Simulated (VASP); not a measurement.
# Gap, carriers and strain in HfS2, part 10 of 10

Wanted: where the band edges of HfS2 lie, how heavy the carriers are and how strain moves the gap. The start is a computed cell from the Materials Project.

VASP 6.6.1, plane waves and PAW; the level of theory is named at each step.

So far. Step 24 (Bands of the strained cell): The run ends at a pressure of 0.56 GPa.

**26. Orbitals for bands with HSE06**

This step: PBE; plane waves and PAW (Hf_pv, S) (VASP 6.6.1).

The hybrid starts from PBE orbitals, which saves many expensive cycles.

INCAR

```
SYSTEM = HfS2
PREC = Accurate
ENCUT = 400
EDIFF = 1E-05
NELM = 100
ISMEAR = 0
SIGMA = 0.02
LREAL = .FALSE.
ALGO = Normal
GGA = PE
NBANDS = 17
LASPH = .TRUE.
LORBIT = 11
LWAVE = .TRUE.
LCHARG = .FALSE.
KPAR = 4
```

POSCAR

```
HfS2
1.0
    3.6396640000      0.0000000000      0.0000000000
   -1.8198320000      3.1520420000      0.0000000000
    0.0000000000      0.0000000000      6.0555620000
Hf S
1 2
Direct
    0.0000000000      0.0000000000      0.0000000000
    0.6666670000      0.3333330000      0.7618284402
    0.3333330000      0.6666670000      0.2381715598
```

KPOINTS

```
Automatic mesh
0
Gamma
4 4 4
0 0 0
```

PAW data sets: Hf_pv and S (PBE family, release 64).

On the command line:

```bash
> mpirun -np 4 vasp_std
```

Output:

```text
[... set-up lines as in an earlier step ...]
 entering main loop
       N       E                     dE             d eps       ncg     rms          rms(c)
DAV:   1     0.788379395114E+02    0.78838E+02   -0.96512E+03   450   0.925E+02
DAV:   2    -0.201246182731E+02   -0.98963E+02   -0.95205E+02   607   0.218E+02
DAV:   3    -0.246642971467E+02   -0.45397E+01   -0.45274E+01   553   0.422E+01
DAV:   4    -0.247222227694E+02   -0.57926E-01   -0.57904E-01   642   0.562E+00
DAV:   5    -0.247233634860E+02   -0.11407E-02   -0.11406E-02   594   0.716E-01    0.488E+01
DAV:   6    -0.229400735763E+02    0.17833E+01   -0.49387E+00   500   0.107E+01    0.369E+01
DAV:   7    -0.229080461093E+02    0.32027E-01   -0.18356E+00   572   0.779E+00    0.369E+00
DAV:   8    -0.228389065751E+02    0.69140E-01   -0.32313E-01   559   0.320E+00    0.181E+00
DAV:   9    -0.228359994914E+02    0.29071E-02   -0.28139E-02   586   0.102E+00    0.792E-01
DAV:  10    -0.228360998376E+02   -0.10035E-03   -0.30771E-03   562   0.295E-01    0.383E-01
DAV:  11    -0.228361759562E+02   -0.76119E-04   -0.15157E-04   536   0.860E-02    0.167E-01
DAV:  12    -0.228361762319E+02   -0.27574E-06   -0.24183E-05   456   0.278E-02
   1 F= -.22836176E+02 E0= -.22836176E+02  d E =-.181813E-18
 writing wavefunctions
```

Run time: 6 s. Hardware: 4 MPI ranks of Intel Xeon Platinum 8488C (Sapphire Rapids), shared host; peak memory 0.6 GiB; 21 s of CPU time.

OUTCAR, selected parts (step 26):

```text
   k-points           NKPTS =     13   k-points in BZ     NKDIM =     13   number of bands    NBANDS=     17

   NELECT =      22.0000    total number of electrons

 E-fermi :   2.9840

 k-point     1 :       0.0000    0.0000    0.0000
  band No.  band energies     occupation
    ...
      7       0.1964      2.00000
      8       0.1964      2.00000
      9       2.8323      2.00000
     10       2.8654      2.00000
     11       2.8654      2.00000
     12       4.8979      0.00000
     13       4.8980      0.00000
     14       5.5203      0.00000
     15       8.3841      0.00000
     16       8.3991      0.00000
    ...

  Total        0.4300430      0.4300432      0.3651732     -0.0000000      0.0000000      0.0000000
  in kB        9.9177868      9.9177901      8.4217376     -0.0000000      0.0000000      0.0000000
  external PRESSURE =       9.4191048 kB  Pullay stress =       0.0000000 kB

 POSITION                                       TOTAL-FORCE (eV/Angst)
 -----------------------------------------------------------------------------------
      0.00000      0.00000      0.00000         0.000000      0.000000      0.000000
      1.81983      1.05068      4.61330         0.000000     -0.000000      0.027289
     -0.00000      2.10136      1.44226        -0.000000      0.000000     -0.027289
 -----------------------------------------------------------------------------------
    total drift:                                0.000000     -0.000000      0.000000

  FREE ENERGIE OF THE ION-ELECTRON SYSTEM (eV)
  ---------------------------------------------------
  free  energy   TOTEN  =       -22.8361762319 eV

  energy  without entropy=      -22.8361762319  energy(sigma->0) =      -22.83617623

[... 6 parts as in an earlier step ...]

[... 10 further parts left out ...]
```

A gap read on the k-mesh alone can miss the band edges.

Numbers from this step:

```
SCF cycles                     : 12
bands                          : 17
irreducible k-points           : 13
free energy (TOTEN)            : -22.84 eV
Fermi energy                   : 2.984 eV
pressure                       : 0.9419 GPa
valence top at k               : 0, 0, 0
least direct gap at k          : 0, 0.25, 0.25
gap on the k-mesh              : 1.161 eV
least direct gap on the k-mesh : 1.924 eV
```

At this level the gap is 1.16 eV on the k-mesh of the self-consistent run, which can miss the band edges.

**27. Bands with HSE06**

This step: HSE06; plane waves and PAW (Hf_pv, S) (VASP 6.6.1).

A quarter of screened exact exchange corrects much of the semilocal gap error; its cost forces a coarser mesh.

INCAR

```
SYSTEM = HfS2
PREC = Accurate
ENCUT = 400
EDIFF = 1E-06
NELM = 100
ISMEAR = 0
SIGMA = 0.02
LREAL = .FALSE.
ALGO = Normal
LHFCALC = .TRUE.
AEXX = 0.25
GGA = PE
HFSCREEN = 0.2
LASPH = .TRUE.
NBANDS = 17
PRECFOCK = Fast
LORBIT = 11
LWAVE = .FALSE.
LCHARG = .FALSE.
KPAR = 4
ISIF = 2
```

POSCAR is that of step 26.

KPOINTS is that of step 26.

KPOINTS_OPT

```
Line mode
8
Line-mode
Reciprocal
  0.00000000   0.00000000   0.00000000 GAMMA
  0.50000000   0.00000000   0.00000000 M

  0.50000000   0.00000000   0.00000000 M
  0.33333333   0.33333333   0.00000000 K

  0.33333333   0.33333333   0.00000000 K
  0.00000000   0.00000000   0.00000000 GAMMA

  0.00000000   0.00000000   0.00000000 GAMMA
  0.00000000   0.00000000   0.50000000 A

  0.00000000   0.00000000   0.50000000 A
  0.50000000   0.00000000   0.50000000 L

  0.50000000   0.00000000   0.50000000 L
  0.33333333   0.33333333   0.50000000 H

  0.33333333   0.33333333   0.50000000 H
  0.00000000   0.00000000   0.50000000 A

  0.50000000   0.00000000   0.50000000 L
  0.50000000   0.00000000   0.00000000 M

  0.33333333   0.33333333   0.00000000 K
  0.33333333   0.33333333   0.50000000 H
```

The run starts from files that an earlier step left in the folder.

On the command line:

```bash
> mpirun -np 4 vasp_std
```

Output:

```text
[banner, memory and clock lines left out]
running    4 mpi-ranks, on    1 nodes
 distrk:  each k-point on    1 cores,    4 groups
 distr:  one band on    1 cores,    1 groups

 POSCAR found type information on POSCAR HfS
 POSCAR found :  2 types and       3 ions
 LDA part: xc-table for (Slater+PW92), standard interpolation
 found WAVECAR, reading the header
 POSCAR, INCAR and KPOINTS ok, starting setup
 FFT: planning ... GRIDC
 FFT: planning ... GRID_SOFT
 FFT: planning ... GRID
 reading WAVECAR
 the WAVECAR file was read successfully
 initial charge from wavefunction
 entering main loop
       N       E                     dE             d eps       ncg     rms          rms(c)
DAV:   1    -0.269753786779E+02   -0.26975E+02   -0.61107E-01   482   0.436E+00    0.220E+00
DAV:   2    -0.269674149593E+02    0.79637E-02   -0.37316E-02   467   0.127E+00    0.171E+00
DAV:   3    -0.269656207258E+02    0.17942E-02   -0.15524E-02   481   0.703E-01    0.167E+00
DAV:   4    -0.269655441791E+02    0.76547E-04   -0.14667E-03   574   0.252E-01    0.113E+00
DAV:   5    -0.269653387340E+02    0.20545E-03   -0.42441E-04   564   0.106E-01    0.654E-01
DAV:   6    -0.269653276975E+02    0.11037E-04   -0.16047E-04   570   0.638E-02    0.360E-01
DAV:   7    -0.269653217665E+02    0.59310E-05   -0.12402E-05   566   0.234E-02    0.215E-01
DAV:   8    -0.269653201120E+02    0.16545E-05   -0.46860E-06   554   0.136E-02    0.135E-01
DAV:   9    -0.269653202045E+02   -0.92513E-07   -0.89598E-07   396   0.653E-03
   1 F= -.26965320E+02 E0= -.26965320E+02  d E =-.251666E-41
 Start KPOINTS_OPT (optional k-point list driver)
k-point batch [1-13\72]
       N       E                     dE             ncg
DAV:   1    -0.147295659361E+04   -0.76391E+04      466
DAV:   2    -0.285502266364E+04   -0.13821E+04      569
DAV:   3    -0.297057924987E+04   -0.11556E+03      569
DAV:   4    -0.297335122606E+04   -0.27720E+01      568
DAV:   5    -0.297339813159E+04   -0.46906E-01      585
DAV:   6    -0.297339934747E+04   -0.12159E-02      568
DAV:   7    -0.297339938424E+04   -0.36769E-04      560
DAV:   8    -0.297339938564E+04   -0.14087E-05      489
DAV:   9    -0.297339938575E+04   -0.10147E-06      457
[...]
k-point batch [66-72\72]
       N       E                     dE             ncg
DAV:   1     0.325882565998E+04   -0.60220E+04      246
DAV:   2     0.253663423566E+04   -0.72219E+03      302
DAV:   3     0.248561492706E+04   -0.51019E+02      338
DAV:   4     0.248465800191E+04   -0.95693E+00      305
DAV:   5     0.248464352612E+04   -0.14476E-01      313
DAV:   6     0.248464317558E+04   -0.35054E-03      303
DAV:   7     0.248464316531E+04   -0.10270E-04      303
DAV:   8     0.248464316496E+04   -0.34716E-06      246
```

Run time: 11 min. Hardware: 4 MPI ranks; peak memory 1.1 GiB.

OUTCAR, selected parts (step 27):

```text
   k-points           NKPTS =     13   k-points in BZ     NKDIM =     64   number of bands    NBANDS=     17

   NELECT =      22.0000    total number of electrons

  exchange ACFDT corr.  =         0.00000000  see jH, gK, PRB 81, 115126

 E-fermi :   2.4670

 k-point     1 :       0.0000    0.0000    0.0000
  band No.  band energies     occupation
    ...
      7      -0.6827      2.00000
      8      -0.6827      2.00000
      9       2.2623      2.00000
     10       2.2796      2.00000
     11       2.2796      2.00000
     12       5.2679      0.00000
     13       5.2680      0.00000
     14       5.9702      0.00000
     15       8.8770      0.00000
     16       8.8770      0.00000
    ...

  Total       -0.2834594     -0.2834595     -0.3867514      0.0000000      0.0000000     -0.0000000
  in kB       -6.5372291     -6.5372312     -8.9193806      0.0000000      0.0000000     -0.0000000
  external PRESSURE =      -7.3312803 kB  Pullay stress =       0.0000000 kB

 POSITION                                       TOTAL-FORCE (eV/Angst)
 -----------------------------------------------------------------------------------
      0.00000      0.00000      0.00000        -0.000000      0.000000      0.000000
      1.81983      1.05068      4.61330        -0.000000      0.000000      0.270674
     -0.00000      2.10136      1.44226         0.000000     -0.000000     -0.270674
 -----------------------------------------------------------------------------------
    total drift:                               -0.000001      0.000000      0.000001

  FREE ENERGIE OF THE ION-ELECTRON SYSTEM (eV)
  ---------------------------------------------------
  free  energy   TOTEN  =       -26.9653202045 eV

  energy  without entropy=      -26.9653202045  energy(sigma->0) =      -26.96532020

[... 7 parts as in an earlier step ...]

[... 9 further parts left out ...]
```

The k-mesh is coarse for exact exchange; levels may shift by about 0.1 eV on a finer one. The PAW data sets were made with PBE, which is usual practice but a small mismatch for other functionals.

Numbers from this step:

```yaml
scf_cycles: 9
free_energy_toten: -26.97 eV
fermi_energy: 2.467 eV
pressure: -0.7331 GPa
least_gap_on_mesh_and_path: 1.982 eV
least_direct_gap_on_mesh_and_path: 2.861 eV
valence_top_at_k: 0.04762, 0.04762, 0
```

Electronic bands along the path, in eV, zero at the valence-band top; v1 is the highest filled band, c1 the lowest empty one:

| point | v4 | v3 | v2 | v1 | c1 | c2 | c3 | c4 |
| --- | --- | --- | --- | --- | --- | --- | --- | --- |
| Γ | -2.99 | -0.04 | -0.03 | -0.03 | 2.96 | 2.96 | 3.66 | 6.57 |
| 0.57 of the way | -3.13 | -2.67 | -1.16 | -0.66 | 2.45 | 4.49 | 4.76 | 6.74 |
| M | -2.67 | -2.59 | -1.95 | -1.38 | 2.12 | 5.19 | 5.20 | 7.44 |
| 0.43 of the way | -2.55 | -2.53 | -2.21 | -1.79 | 2.88 | 4.93 | 4.98 | 6.84 |
| K | -3.77 | -2.25 | -2.25 | -1.84 | 3.61 | 4.79 | 4.79 | 6.75 |
| 0.43 of the way | -3.36 | -2.61 | -1.98 | -0.78 | 3.26 | 3.90 | 5.31 | 5.91 |
| Γ | -2.99 | -0.04 | -0.03 | -0.03 | 2.96 | 2.96 | 3.66 | 6.57 |
| 0.43 of the way | -2.98 | -0.67 | -0.07 | -0.07 | 2.95 | 2.95 | 3.82 | 6.70 |
| A | -2.96 | -1.74 | -0.13 | -0.13 | 2.93 | 2.93 | 3.94 | 6.92 |
| 0.57 of the way | -2.71 | -2.41 | -1.11 | -0.86 | 2.36 | 4.56 | 4.94 | 6.30 |
| L | -2.80 | -2.50 | -1.18 | -1.02 | 1.98 | 5.17 | 5.26 | 6.80 |
| 0.43 of the way | -2.67 | -2.58 | -1.88 | -1.24 | 2.65 | 5.00 | 5.01 | 6.64 |
| H | -3.94 | -2.28 | -1.95 | -1.95 | 3.81 | 4.47 | 4.47 | 7.29 |
| 0.57 of the way | -2.84 | -2.06 | -1.46 | -0.77 | 3.34 | 3.39 | 5.16 | 6.08 |
| A | -2.96 | -1.74 | -0.13 | -0.13 | 2.93 | 2.93 | 3.94 | 6.92 |
| jump to L | -2.80 | -2.50 | -1.18 | -1.02 | 1.98 | 5.17 | 5.26 | 6.80 |
| 0.57 of the way | -2.72 | -2.55 | -1.55 | -1.30 | 2.08 | 5.18 | 5.22 | 6.98 |
| M | -2.67 | -2.59 | -1.95 | -1.38 | 2.12 | 5.19 | 5.20 | 7.44 |
| jump to K | -3.77 | -2.25 | -2.25 | -1.84 | 3.61 | 4.79 | 4.79 | 6.75 |
| 0.43 of the way | -3.84 | -2.13 | -2.13 | -2.00 | 3.69 | 4.66 | 4.66 | 6.95 |
| H | -3.94 | -2.28 | -1.95 | -1.95 | 3.81 | 4.47 | 4.47 | 7.29 |

Of the projections kept (Hf, S), the largest for each band there; the rest of the weight can lie on other orbitals:

| point | v4 | v3 | v2 | v1 | c1 | c2 | c3 | c4 |
| --- | --- | --- | --- | --- | --- | --- | --- | --- |
| Γ | S 0.55 | S 0.97 | S 0.93 | S 0.93 | Hf 0.99 | Hf 0.99 | Hf 0.90 | Hf 0.65 |
| M | S 0.59 | S 0.66 | S 0.85 | S 0.81 | Hf 0.81 | Hf 1.00 | Hf 0.98 | Hf 0.89 |
| K | S 0.63 | S 0.73 | S 0.73 | S 0.76 | Hf 0.99 | Hf 0.80 | Hf 0.80 | Hf 0.88 |
| Γ | S 0.55 | S 0.97 | S 0.93 | S 0.93 | Hf 0.99 | Hf 0.99 | Hf 0.90 | Hf 0.65 |
| A | S 0.54 | S 0.96 | S 0.93 | S 0.93 | Hf 0.99 | Hf 0.99 | Hf 0.82 | Hf 0.63 |
| L | S 0.60 | S 0.67 | S 0.81 | S 0.85 | Hf 0.87 | Hf 1.00 | Hf 0.98 | Hf 0.59 |

The electronic bands as a text plot (rows in eV, shown from -5.3 to 5.9 only):

```
    5.6 |                             +
    5.2 |     +++++     ++              +++++   +++++    ++++
    4.7 |    ++    +++++  +          ++++    +++     ++      ++++
    4.2 |  ++           +  ++      ++ +         +      +
    3.8 |+++         +++ ++  ++++++  +         ++++     +    ++++
    3.3 | +        ++   ++++++     ++         +    +++++
    2.8 |++++                ++++++++++      +         ++
    2.4 |    +++ ++                    ++   +
    1.9 |       +                        +++             ++++
    1.4 |
    1.0 |
    0.5 |
    0.0 |***               ********                     *
   -0.4 | ****            *  *     ***                 *
   -0.9 |   *            * **   *    ********      ****  *
   -1.4 |  * *****      * ***    * ***  ******   ** **** ****
   -1.8 |      ********* *        *          ****  **   *  **** *
   -2.3 |   *      ****** *           ******* ******     **  ****
   -2.8 |***********    **********************   ************
   -3.2 | ** ****** * **** ***     **         * *      *   **
   -3.7 |   **     ********          **********     **** **  ***
   -4.2 |   **       *  ***      **** **       ******   *    ****
   -4.6 |  *  *    ** **   **   *       *    ** ***
   -5.1 |**    ****          ***         ****            ****
         Γ      M    K        Γ   A       L    H       A|L M|K  H
```

Force by atom:

| atom | x (eV/Å) | y (eV/Å) | z (eV/Å) | size |
| --- | --- | --- | --- | --- |
| Hf1 | 0.000 | 0.000 | 0.000 | 0.000 |
| S2 | 0.000 | 0.000 | 0.271 | 0.271 |
| S3 | 0.000 | 0.000 | -0.271 | 0.271 |

At this level the gap is 1.98 eV. The largest force, 0.27 eV/Å, shows that the atoms would still move at this level, mesh and basis.

**28. Outcome**

```
gap, PBE                                                               : 1.17 eV
gap with spin-orbit coupling                                           : 1.11 eV
gap, HSE06 without spin-orbit coupling                                 : 1.98 eV
electron masses, over edge bands and x, y, z, with spin-orbit coupling : 0.33 to 1.8 electron masses
hole masses, over edge bands and x, y, z, with spin-orbit coupling     : 0.25 to 4.3 electron masses
mean electronic dielectric constant                                    : 8.07
```

In this P-3m1 structure, which need not be the stable phase, the PBE gap is 1.17 eV and indirect; the smallest direct gap is 1.94 eV. Spin-orbit coupling changes the gap by -0.06 eV. HSE06, on a coarser mesh, gives 1.98 eV, 0.81 eV more. The two step lengths give masses within 4 % of each other, so the edges are near parabolic along x, y and z; other directions were not tested. An edge lies off the Cartesian axes of reciprocal space, where x, y and z need not be principal axes, so masses along them can mix longitudinal and transverse values. Stretching all axes by 0.5 % moves the gap by +47 meV. Where a small direct gap sets a mass, a semilocal functional that makes the gap too small makes the mass too light; phonons, excitons and temperature are left out.

[Lines on the potential files, build, host, timing and source positions are cut from VASP's logs without a mark.]

[Logs are printed without paths, hosts, clocks, repeated set-up lines and the standing remarks that a program may print on its own settings, such as how far it seeks lower states.]

[Hosts, paths, dates, database ids (printed as entryN), source tags and the programs' standing remarks are cut or masked in the printed files.]

[In band tables of VASP the shares of atoms and orbitals are scaled to a sum of 1 inside the atoms' spheres.]
